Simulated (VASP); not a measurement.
# ErSb2 (C222) in VASP: reference runs

Aim: a first look at ErSb2 with PBE, on the cell as given.

All numbers are computed with VASP 6.6.1; they aren't measurements. Logs are shortened: lines on timing, memory, paths and dates and some standing lists are left out, and cuts for length are marked.

## Step 1: Starting point

It takes space group C222 (No. 21, orthorhombic). The conventional cell has a = 3.539 Å, b = 6.298 Å, c = 7.605 Å, α = 90.00°, β = 90.00°, γ = 90.00°. Er (site symmetry 222) is surrounded by 4 Sb at 3.04 Å. Sb (site symmetry 2) has 2 Er at 3.04 Å and 2 Sb at 3.23 Å as nearest neighbours.

The cell comes from a database or a generator and needn't be the stable form of this composition.

## Step 2: Single point, PBE, collinear spin, ferromagnetic start

Contents of INCAR:

```
PREC = Accurate
ENCUT = 520
EDIFF = 1E-7
ISMEAR = -1
SIGMA = 0.05
LREAL = False
LASPH = True
NELM = 150
ALGO = Normal
ISIF = 2
LWAVE = False
LCHARG = False
ISPIN = 2
MAGMOM = 3 0 0
LORBIT = 11
LMAXMIX = 6
GGA = PE
NBANDS = 27
```

Contents of KPOINTS:

```
regular mesh
0
Gamma
  9 9 4
```

Contents of POSCAR:

```
ErSb2
1.0
    1.7696540000     -3.1488370000      0.0000000000
    1.7696540000      3.1488370000      0.0000000000
    0.0000000000      0.0000000000      7.6046280000
Er Sb
1 2
Direct
    0.0000000000      0.0000000000      0.0000000000
    0.0000000000      0.5000000000      0.3219810000
    0.5000000000      0.0000000000      0.6780190000
```

Potentials or basis: VASP PAW PBE potentials, release 64 (Er, Sb).

Command:

```sh
cat potpaw_PBE.64/Er/POTCAR potpaw_PBE.64/Sb/POTCAR > POTCAR
mpirun -np 1 vasp_std > vasp.out
```

OUTCAR:

```text
PREC = Accurate
   ENCUT = 520
   EDIFF = 1E-7
   ISMEAR = -1
   LREAL = False
   LASPH = True
   NELM = 150
   ISIF = 2
   ISPIN = 2
   LORBIT = 11
   GGA = PE

 ion  position               nearest neighbor table
   1  0.000  0.000  0.000-   2 3.04   3 3.04   2 3.04   3 3.04
   2  0.000  0.500  0.322-   1 3.04   1 3.04   3 3.23   3 3.23
   3  0.500  0.000  0.678-   1 3.04   1 3.04   2 3.23   2 3.23

  LATTYP: Found a base centered orthorhombic cell.
 ALAT       =     3.5393080000
 B/A-ratio  =     1.7793517829
 C/A-ratio  =     2.1486200127

  Lattice vectors:

 A1 = (   1.7696540000,  -3.1488370000,   0.0000000000)
 A2 = (   1.7696540000,   3.1488370000,   0.0000000000)
 A3 = (   0.0000000000,   0.0000000000,   7.6046280000)

Analysis of symmetry for initial positions (statically):
=====================================================================
 Subroutine PRICEL returns:
 Original cell was already a primitive cell.

 Routine SETGRP: Setting up the symmetry group for a
 base centered orthorhombic supercell.

 Subroutine GETGRP returns: Found  4 space group operations
 (whereof  4 operations were pure point group operations)
 out of a pool of  8 trial point group operations.

The static configuration has the point symmetry D_2 .

Analysis of symmetry for dynamics (positions and initial velocities):
=====================================================================
 Subroutine PRICEL returns:
 Original cell was already a primitive cell.

 Routine SETGRP: Setting up the symmetry group for a
 base centered orthorhombic supercell.

 Subroutine GETGRP returns: Found  4 space group operations
 (whereof  4 operations were pure point group operations)
 out of a pool of  8 trial point group operations.

The dynamic configuration has the point symmetry D_2 .

Analysis of structural, dynamic, and magnetic symmetry:
=====================================================================
 Subroutine PRICEL returns:
 Original cell was already a primitive cell.

 Routine SETGRP: Setting up the symmetry group for a
 base centered orthorhombic supercell.

 Subroutine GETGRP returns: Found  4 space group operations
 (whereof  4 operations were pure point group operations)
 out of a pool of  8 trial point group operations.

The overall configuration has the point symmetry D_2 .

[... 117 lines left out ...]
   IALGO  =     38    algorithm
   IMIX   =      4    mixing-type and parameters
     AMIX     =   0.40;   BMIX     =  1.00
     AMIX_MAG =   1.60;   BMIX_MAG =  1.00
  volume/ion in A,a.u.               =      28.25       190.64
  Fermi-wavevector in a.u.,A,eV,Ry     =   1.183249  2.236016 19.049206  1.400077
  Thomas-Fermi vector in A             =   2.319487
   LORBIT       =     11    0 simple, 1 ext, 2 COOP (PROOUT), +10 PAW based schemes
   GGA     = PE    functional components
   LHFCALC =     F    Hartree Fock is set to
   AEXX    =    0.0000 exact exchange contribution
   IVDW    =     0    specifies the selected vdW correction
   LEPSILON=     F    determine dielectric tensor
   LRPA    =     F    only Hartree local field effects (RPA)
 spin polarized calculation
  energy-cutoff  :      520.00
  volume of cell :       84.75
 maximum number of plane-waves:      2309
   NGX = 13   NGY = 13   NGZ = 29

 number of electron      32.0000005 magnetization       2.4910431

 Free energy of the ion-electron system (eV)
  ---------------------------------------------------
  ext. energy  EPLUGINS =         0.00000000
  ---------------------------------------------------
  free energy    TOTEN  =       -13.99411139 eV

  energy without entropy =      -13.94345304  energy(sigma->0) =      -13.96878221

 E-fermi :   5.9756     XC(G=0): -10.1606

 val. band max:        5.9742909372   @ k =  -0.1111   0.1111   0.0000
 cond. band min:       5.9816748777   @ k =   0.2222   0.2222   0.5000
 fundamental gap:      0.0073839405
 Fermi energy:         5.9756360173

 spin component 1

 k-point     1 :       0.0000    0.0000    0.0000
  band No.  band energies     occupation
      1     -43.4573      1.00000
      2     -17.6354      1.00000
      3     -17.3380      1.00000
      4     -17.2862      1.00000
      5      -5.5015      1.00000
      6      -3.4374      1.00000
[... 709 lines left out ...]
     26      13.3096      0.00000
     27      13.3318      0.00000

 [... further k-points ...]

 spin component 2

 k-point     1 :       0.0000    0.0000    0.0000
  band No.  band energies     occupation
      1     -42.3428      1.00000
      2     -16.8586      1.00000
      3     -16.5347      1.00000
      4     -16.5194      1.00000
      5      -5.5035      1.00000
      6      -3.4237      1.00000
[... 709 lines left out ...]
     26      13.5468      0.00000
     27      13.6236      0.00000

 [... further k-points ...]
[... 5 lines left out ...]
  --------------------------------------------------------------------------------------
  -------------------------------------------------------------------------------------
  Total        0.1286080      0.2746311      0.6736148      0.0000000      0.0000000      0.0000000
  in kB        2.4312641      5.1917505     12.7343171      0.0000000      0.0000000      0.0000000
  external PRESSURE =       6.7857773 kB  Pullay stress =       0.0000000 kB

 VOLUME and BASIS-vectors are now :
 -----------------------------------------------------------------------------
  energy-cutoff  :      520.00
  volume of cell :       84.75
      direct lattice vectors                 reciprocal lattice vectors
     1.769654000 -3.148837000  0.000000000     0.282541107 -0.158788785  0.000000000
     1.769654000  3.148837000  0.000000000     0.282541107  0.158788785  0.000000000
     0.000000000  0.000000000  7.604628000     0.000000000  0.000000000  0.131498871

 POSITION                                       TOTAL-FORCE (eV/Angst)
 -----------------------------------------------------------------------------------
      0.00000      0.00000      0.00000         0.000000     -0.000000      0.000000
      0.88483      1.57442      2.44855        -0.000000      0.000000      0.143189
      0.88483     -1.57442      5.15608         0.000000      0.000000     -0.143189
 -----------------------------------------------------------------------------------
    total drift:                               -0.000000      0.000000     -0.000000

  FREE ENERGIE OF THE ION-ELECTRON SYSTEM (eV)
  ---------------------------------------------------
  free  energy   TOTEN  =       -13.9941113939 eV

  energy  without entropy=      -13.9434530359  energy(sigma->0) =      -13.96878221

 total charge

# of ion       s       p       d       f       tot
--------------------------------------------------
    1        2.096   5.778   0.466  11.315  19.655
    2        1.210   1.133   0.032   0.000   2.375
    3        1.210   1.133   0.032   0.000   2.375
--------------------------------------------------
tot          4.515   8.044   0.530  11.315  24.405

 magnetization (x)

# of ion       s       p       d       f       tot
--------------------------------------------------
    1        0.003  -0.021   0.025   2.485   2.491
    2        0.000  -0.006  -0.000   0.000  -0.006
    3        0.000  -0.006  -0.000   0.000  -0.006
--------------------------------------------------
tot          0.003  -0.033   0.024   2.485   2.478
```

stdout:

```text
POSCAR found type information on POSCAR ErSb
 POSCAR found :  2 types and       3 ions
 scaLAPACK will be used
 LDA part: xc-table for (Slater+PW92), standard interpolation
 POSCAR, INCAR and KPOINTS ok, starting setup
 FFT: planning ... GRIDC
 FFT: planning ... GRID_SOFT
 FFT: planning ... GRID
 WAVECAR not read
 entering main loop
```

Run time: 8.3 min. Hardware: 1 thread of Intel Xeon 6975P-C (Granite Rapids), shared host; peak memory 0.45 GiB.

What came out:

```
Free energy                                           : -13.9941 eV
Pressure                                              : 0.7 GPa
Largest force                                         : 0.143 eV/Å
Band gap on the k mesh                                : none (metal or under the smearing width)
Net moment                                            : 2.49 μB per cell
Site moments                                          : Er +2.49; Sb -0.01 μB
Valence electrons inside the program's atomic spheres : Er 19.66; Sb 2.38
```

Forces in eV/Å, atoms in the order of the input:
```
Er   0.000  0.000  0.000
Sb   0.000  0.000  0.143
Sb   0.000  0.000 -0.143
```

Caveat: the magnetic or orbital state may not be the lowest; spin-orbit coupling is left out, which moves the levels of the heavy elements; without U or exact exchange the f levels are misplaced, which can close gaps and shift moments and volumes.
